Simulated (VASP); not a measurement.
# Adsorption of I2 on the (1 1 0) face of CaF2, part 9 of 11

Does I2 stick to the (1 1 0) face of CaF2, and does it stay whole? The molecule starts over a bridge site, tilted. The start is a cell from a database of measured crystal structures.

VASP 6.6.1, plane waves and PAW; the level of theory is named at each step.

So far. Step 13 (Other level, clean slab, functional PBE, disp D3(BJ)): Energy at zero smearing: -138.5733 eV, to be combined with the other two runs at this level. Step 14 (Other level, free molecule, functional PBE, disp D3(BJ)): Energy at zero smearing: -2.7051 eV, to be combined with the other two runs at this level.

**15. Other level, slab with the molecule, functional RPBE, disp none**

This step: RPBE; plane waves and PAW (Ca_pv, F, I) (VASP 6.6.1).

System of this step: Ca4IF8. The cell holds 26 atoms: 8 Ca, 16 F and 2 I. Cell: a = 7.725 Å, b = 5.463 Å, c = 25.665 Å, α = 90.0°, β = 90.0°, γ = 90.0°. It derives from CaF2. Vacuum lies along c.

Contents of INCAR:

```
SYSTEM = Ca4IF8
PREC = Normal
ENCUT = 400
EDIFF = 1E-05
NELM = 120
ISMEAR = 0
SIGMA = 0.05
LREAL = Auto
ALGO = Fast
GGA = RP
LORBIT = 11
LWAVE = .FALSE.
LCHARG = .FALSE.
NCORE = 4
IDIPOL = 3
LDIPOL = .TRUE.
DIPOL = 0.5 0.5 0.423
ISYM = 0
```

Contents of POSCAR:

```
Ca4IF8
1.0
    7.7251415845      0.0000000000      0.0000000000
    0.0000000000      5.4625000000      0.0000000000
    0.0000000000      0.0000000000     25.6649561883
Ca F I
8 16 2
Direct
    0.2500000000      0.5000000000      0.2902790900
    0.7500000000      0.5000000000      0.2902790900
    0.5000000000      0.0000000000      0.3655289900
    0.0000000000      0.0000000000      0.3655289900
    0.7503650675      0.5014076944      0.4424857380
    0.2504982758      0.4942563428      0.4434021387
    0.0030276239      0.9922717215      0.5105035193
    0.4957677037      0.9910473468      0.5111516725
    0.5000000000      0.7500000000      0.2902790900
    0.0000000000      0.7500000000      0.2902790900
    0.5000000000      0.2500000000      0.2902790900
    0.0000000000      0.2500000000      0.2902790900
    0.7500000000      0.2500000000      0.3655289900
    0.2500000000      0.2500000000      0.3655289900
    0.7500000000      0.7500000000      0.3655289900
    0.2500000000      0.7500000000      0.3655289900
    0.0017267587      0.7452386775      0.4393426530
    0.4988791876      0.7452510464      0.4397629688
    0.9971675546      0.2480071738      0.4408876890
    0.5038473454      0.2471506352      0.4412733794
    0.2494422925      0.2310644289      0.5150038855
    0.7533786406      0.2451728235      0.5184950723
    0.2494080624      0.7547007554      0.5154239232
    0.7510679554      0.7639104069      0.5138073204
    0.5897592749      0.0681861427      0.7147557117
    0.6869423976      0.2049066518      0.6178038073
```

Contents of KPOINTS:

```
Automatic mesh
0
Gamma
2 3 1
0 0 0
```

The projector-augmented-wave data sets are Ca_pv, F and I (PBE family, release 64).

Run with:

```console
mpirun -np 4 vasp_std
```

What it wrote:

```text
[banner, memory and clock lines left out]
running    4 mpi-ranks, on    1 nodes
[...]
[... a notice as in an earlier step ...]

 LDA part: xc-table for (Slater+PW92), standard interpolation
 POSCAR, INCAR and KPOINTS ok, starting setup
[...]
entering main loop
       N       E                     dE             d eps       ncg     rms          rms(c)
DAV:   1     0.356287513557E+04    0.35629E+04   -0.58292E+04  1140   0.161E+03
DAV:   2     0.132442922895E+04   -0.22384E+04   -0.21558E+04   984   0.536E+02
DAV:   3     0.105619694659E+03   -0.12188E+04   -0.11833E+04  1408   0.293E+02
DAV:   4    -0.137442224172E+03   -0.24306E+03   -0.24157E+03  1360   0.159E+02
[...]
RMM:  19    -0.132480267637E+03   -0.31716E-03   -0.30507E-04  1364   0.479E-02    0.727E-03
RMM:  20    -0.132480399221E+03   -0.13158E-03   -0.74036E-05  1180   0.233E-02    0.580E-03
RMM:  21    -0.132480490513E+03   -0.91293E-04   -0.53740E-05  1016   0.200E-02    0.229E-03
WARNING in EDDRMM: call to ZHEGV failed, returncode =   6  3     49
RMM:  22    -0.132480529192E+03   -0.38679E-04   -0.32315E-05   952   0.170E-02    0.201E-03
RMM:  23    -0.132480539747E+03   -0.10555E-04   -0.15660E-05   884   0.150E-02    0.157E-03
RMM:  24    -0.132480546200E+03   -0.64532E-05   -0.10160E-05   795   0.136E-02
   1 F= -.13248055E+03 E0= -.13248055E+03  d E =-.119397E-14
```

Run time: 74 s. Hardware: 4 MPI ranks of Intel Xeon Platinum 8488C (Sapphire Rapids), shared host; peak memory 0.92 GiB.

From OUTCAR (step 15):

```text
  Total      -14.6318317     -4.9211817     -7.9331511      0.1094956      0.2486408     -0.1911649
  in kB      -21.6456611     -7.2801707    -11.7359401      0.1619828      0.3678278     -0.2828005
  external PRESSURE =     -13.5539239 kB  Pullay stress =       0.0000000 kB

 POSITION                                       TOTAL-FORCE (eV/Angst)
 -----------------------------------------------------------------------------------
      1.93129      2.73125      7.45000        -0.001873      0.024726      1.014128
      5.79386      2.73125      7.45000         0.002015     -0.001080      0.989534
      3.86257      0.00000      9.38129        -0.013666     -0.034950     -0.641902
      0.00000      0.00000      9.38129         0.019305     -0.030967     -0.681634
      5.79668      2.73894     11.35638        -0.008339      0.003146      0.077220
      1.93513      2.69988     11.37990        -0.001207      0.028001      0.066509
      0.02339      5.42028     13.10205         0.038564     -0.016184      0.275343
      3.82988      5.41360     13.11869        -0.039735     -0.033484      0.244237
      3.86257      4.09688      7.45000         0.009988     -0.485286     -0.601002
      0.00000      4.09688      7.45000        -0.009196     -0.486078     -0.597208
      3.86257      1.36563      7.45000        -0.000031      0.482776     -0.620284
      0.00000      1.36563      7.45000         0.000648      0.484036     -0.609359
      5.79386      1.36563      9.38129        -0.002859      0.163723     -0.058319
      1.93129      1.36563      9.38129         0.015413      0.145080      0.035883
[...]
-----------------------------------------------------------------------------------
    total drift:                               -0.005609      0.039454      0.003752

  FREE ENERGIE OF THE ION-ELECTRON SYSTEM (eV)
  ---------------------------------------------------
  free  energy   TOTEN  =      -132.4805462000 eV

  energy  without entropy=     -132.4805462000  energy(sigma->0) =     -132.48054620

[... 2 parts as in an earlier step ...]

[... 1 further part left out ...]
[key lines of the parts left out:]
E-fermi :  -2.4238
```

Energy at zero smearing: -132.4805 eV, to be combined with the other two runs at this level.

**16. Other level, clean slab, functional RPBE, disp none**

This step: RPBE; plane waves and PAW (Ca_pv, F) (VASP 6.6.1).

System of this step: CaF2. The cell holds 24 atoms: 8 Ca and 16 F. Cell: a = 7.725 Å, b = 5.463 Å, c = 25.665 Å, α = 90.0°, β = 90.0°, γ = 90.0°. It derives from CaF2. Vacuum lies along c.

Contents of INCAR:

```
SYSTEM = CaF2
PREC = Normal
ENCUT = 400
EDIFF = 1E-05
NELM = 120
ISMEAR = 0
SIGMA = 0.05
LREAL = Auto
ALGO = Fast
GGA = RP
NBANDS = 112
LORBIT = 11
LWAVE = .FALSE.
LCHARG = .FALSE.
NCORE = 4
IDIPOL = 3
LDIPOL = .TRUE.
DIPOL = 0.5 0.5 0.403
```

Contents of POSCAR:

```
CaF2
1.0
    7.7251415845      0.0000000000      0.0000000000
    0.0000000000      5.4625000000      0.0000000000
    0.0000000000      0.0000000000     25.6649561883
Ca F
8 16
Direct
    0.2500000000      0.5000000000      0.2902790900
    0.7500000000      0.5000000000      0.2902790900
    0.5000000000      0.0000000000      0.3655289900
    0.0000000000      0.0000000000      0.3655289900
    0.7500000000      0.5000000000      0.4443259747
    0.2500000000      0.5000000000      0.4443259747
    0.0000000000      0.0000000000      0.5106866315
    0.5000000000      0.0000000000      0.5106866315
    0.5000000000      0.7500000000      0.2902790900
    0.0000000000      0.7500000000      0.2902790900
    0.5000000000      0.2500000000      0.2902790900
    0.0000000000      0.2500000000      0.2902790900
    0.7500000000      0.2500000000      0.3655289900
    0.2500000000      0.2500000000      0.3655289900
    0.7500000000      0.7500000000      0.3655289900
    0.2500000000      0.7500000000      0.3655289900
    0.0000000000      0.7488802941      0.4408737186
    0.5000000000      0.7488802941      0.4408737186
    0.0000000000      0.2511197059      0.4408737186
    0.5000000000      0.2511197059      0.4408737186
    0.2500000000      0.2371365437      0.5169037253
    0.7500000000      0.2371365437      0.5169037253
    0.2500000000      0.7628634563      0.5169037253
    0.7500000000      0.7628634563      0.5169037253
```

KPOINTS is that of step 15.

PAW data sets: Ca_pv and F (PBE family, release 64).

Run with:

```console
mpirun -np 4 vasp_std
```

What it wrote:

```text
[banner, memory and clock lines left out]
running    4 mpi-ranks, on    1 nodes
[...]
[... a notice as in an earlier step ...]

 LDA part: xc-table for (Slater+PW92), standard interpolation
 POSCAR, INCAR and KPOINTS ok, starting setup
[...]
entering main loop
       N       E                     dE             d eps       ncg     rms          rms(c)
DAV:   1     0.327931217223E+04    0.32793E+04   -0.54888E+04  1160   0.151E+03
DAV:   2     0.122585432240E+04   -0.20535E+04   -0.19421E+04   968   0.509E+02
DAV:   3     0.641541038221E+02   -0.11617E+04   -0.11167E+04  1392   0.278E+02
DAV:   4    -0.138227779986E+03   -0.20238E+03   -0.20151E+03  1344   0.149E+02
[...]
RMM:  17    -0.129890684569E+03   -0.18694E-02   -0.76144E-04  1432   0.646E-02    0.133E-02
RMM:  18    -0.129891492173E+03   -0.80760E-03   -0.29949E-04  1300   0.398E-02    0.111E-02
RMM:  19    -0.129891621914E+03   -0.12974E-03   -0.99937E-05  1183   0.280E-02    0.605E-03
WARNING in EDDRMM: call to ZHEGV failed, returncode =   6  3     62
RMM:  20    -0.129891708007E+03   -0.86093E-04   -0.62256E-05  1083   0.217E-02    0.229E-03
RMM:  21    -0.129891739521E+03   -0.31514E-04   -0.23642E-05  1010   0.187E-02    0.120E-03
RMM:  22    -0.129891760199E+03   -0.20678E-04   -0.13397E-05   871   0.140E-02    0.769E-04
RMM:  23    -0.129891767690E+03   -0.74913E-05   -0.12474E-05   884   0.144E-02
   1 F= -.12989177E+03 E0= -.12989177E+03  d E =-.938920E-15
```

Run time: 58 s. Hardware: 4 MPI ranks; peak memory 0.91 GiB; 3.8 min of CPU time.

From OUTCAR (step 16):

```text
  Total      -16.1167258     -5.3774444    -10.3720736      0.0000000      0.0000000      0.0000000
  in kB      -23.8423454     -7.9551448    -15.3439702      0.0000000      0.0000000      0.0000000
  external PRESSURE =     -15.7138201 kB  Pullay stress =       0.0000000 kB

 POSITION                                       TOTAL-FORCE (eV/Angst)
 -----------------------------------------------------------------------------------
      1.93129      2.73125      7.45000        -0.000000      0.000000      1.017877
      5.79386      2.73125      7.45000        -0.000000      0.000000      1.017877
      3.86257      0.00000      9.38129         0.000000      0.000000     -0.674303
      0.00000      0.00000      9.38129         0.000000      0.000000     -0.674303
      5.79386      2.73125     11.40361         0.000000      0.000000      0.021480
      1.93129      2.73125     11.40361        -0.000000      0.000000      0.021480
      0.00000      0.00000     13.10675        -0.000000      0.000000      0.261872
      3.86257      0.00000     13.10675        -0.000000      0.000000      0.261872
      3.86257      4.09688      7.45000        -0.000000     -0.478843     -0.604254
      0.00000      4.09688      7.45000        -0.000000     -0.478843     -0.604254
      3.86257      1.36563      7.45000         0.000000      0.478843     -0.604254
      0.00000      1.36563      7.45000        -0.000000      0.478843     -0.604254
      5.79386      1.36563      9.38129         0.000000      0.169187      0.036772
      1.93129      1.36563      9.38129         0.000000      0.169187      0.036772
[...]
-----------------------------------------------------------------------------------
    total drift:                                0.000000      0.000000      0.030304

  FREE ENERGIE OF THE ION-ELECTRON SYSTEM (eV)
  ---------------------------------------------------
  free  energy   TOTEN  =      -129.8917676903 eV

  energy  without entropy=     -129.8917676903  energy(sigma->0) =     -129.89176769

[... 2 parts as in an earlier step ...]

[... 1 further part left out ...]
[key lines of the parts left out:]
E-fermi :  -4.0205
```

Energy at zero smearing: -129.8918 eV, to be combined with the other two runs at this level.

**17. Other level, free molecule, functional RPBE, disp none**

This step: RPBE; plane waves and PAW (I) (VASP 6.6.1).

System of this step: I2. The cell holds 2 atoms: 2 I. Its edges and angles: a = 13.000 Å, b = 12.500 Å, c = 14.000 Å, α = 90.0°, β = 90.0°, γ = 90.0°. Vacuum lies along a, b and c.

Contents of INCAR:

```
SYSTEM = I
PREC = Normal
ENCUT = 400
EDIFF = 1E-05
NELM = 120
ISMEAR = 0
SIGMA = 0.01
LREAL = Auto
ALGO = Fast
GGA = RP
NBANDS = 13
LORBIT = 11
LWAVE = .FALSE.
LCHARG = .FALSE.
NCORE = 4
ISYM = 0
```

Contents of POSCAR:

```
I
1.0
   13.0000000000      0.0000000000      0.0000000000
    0.0000000000     12.5000000000      0.0000000000
    0.0000000000      0.0000000000     14.0000000000
I
2
Direct
    0.4296049600      0.4713577033      0.5645472735
    0.5703950400      0.5286422967      0.4354527265
```

Contents of KPOINTS:

```
Automatic mesh
0
Gamma
1 1 1
0 0 0
```

Potentials, in the order of the species: I (PBE family, release 64).

Run with:

```console
mpirun -np 4 vasp_gam
```

What it wrote:

```text
[banner, memory and clock lines left out]
running    4 mpi-ranks, on    1 nodes
[...]
[... a notice as in an earlier step ...]

 [... a notice as in an earlier step ...]

 LDA part: xc-table for (Slater+PW92), standard interpolation
 POSCAR, INCAR and KPOINTS ok, starting setup
[...]
entering main loop
       N       E                     dE             d eps       ncg     rms          rms(c)
DAV:   1     0.123772106533E+03    0.12377E+03   -0.23917E+03    26   0.481E+02
DAV:   2     0.413147684641E+02   -0.82457E+02   -0.79717E+02    39   0.663E+01
DAV:   3     0.182527348338E+01   -0.39489E+02   -0.39354E+02    36   0.617E+01
DAV:   4    -0.260172548259E+01   -0.44270E+01   -0.44262E+01    26   0.293E+01
[...]
RMM:  17    -0.248400884553E+01   -0.16605E-04   -0.18719E-06    27   0.742E-03    0.946E-04
RMM:  18    -0.248402345899E+01   -0.14613E-04   -0.83150E-07    27   0.519E-03    0.536E-04
RMM:  19    -0.248402962860E+01   -0.61696E-05    0.00000E+00    22   0.382E-03
   1 F= -.24840296E+01 E0= -.24840296E+01  d E =-.359832E-17
```

Wall time 6.6 s (4 MPI ranks); peak memory 0.94 GiB; 24 s of CPU time.

Parts of OUTCAR (step 17):

```text
  Total        0.3519453      0.0119459      0.3367920      0.1367217     -0.1308105     -0.3408493
  in kB        0.2478588      0.0084129      0.2371870      0.0962868     -0.0921238     -0.2400444
  external PRESSURE =       0.1644863 kB  Pullay stress =       0.0000000 kB

 POSITION                                       TOTAL-FORCE (eV/Angst)
 -----------------------------------------------------------------------------------
      5.58486      5.89197      7.90366        -0.190309     -0.077268      0.187804
      7.41514      6.60803      6.09634         0.190309      0.077268     -0.187804
 -----------------------------------------------------------------------------------
    total drift:                                0.000019      0.000019     -0.000033

  FREE ENERGIE OF THE ION-ELECTRON SYSTEM (eV)
  ---------------------------------------------------
  free  energy   TOTEN  =        -2.4840296286 eV

  energy  without entropy=       -2.4840296286  energy(sigma->0) =       -2.48402963

[... 2 parts as in an earlier step ...]

[... 1 further part left out ...]
[key lines of the parts left out:]
E-fermi :  -5.8487
```

Energy at zero smearing: -2.4840 eV, to be combined with the other two runs at this level.

(Continued in part 10 of 11.)

[Lines on the potential files, build, host, timing and source positions are cut from VASP's logs without a mark.]

[Logs are printed without paths, hosts, clocks, repeated set-up lines and the standing remarks that a program may print on its own settings, such as how far it seeks lower states.]

[Hosts, paths, dates, database ids (printed as entryN), source tags and the programs' standing remarks are cut or masked in the printed files.]

[Runs that stopped without an error message from VASP are left out.]

[In band tables of VASP the shares of atoms and orbitals are scaled to a sum of 1 inside the atoms' spheres.]
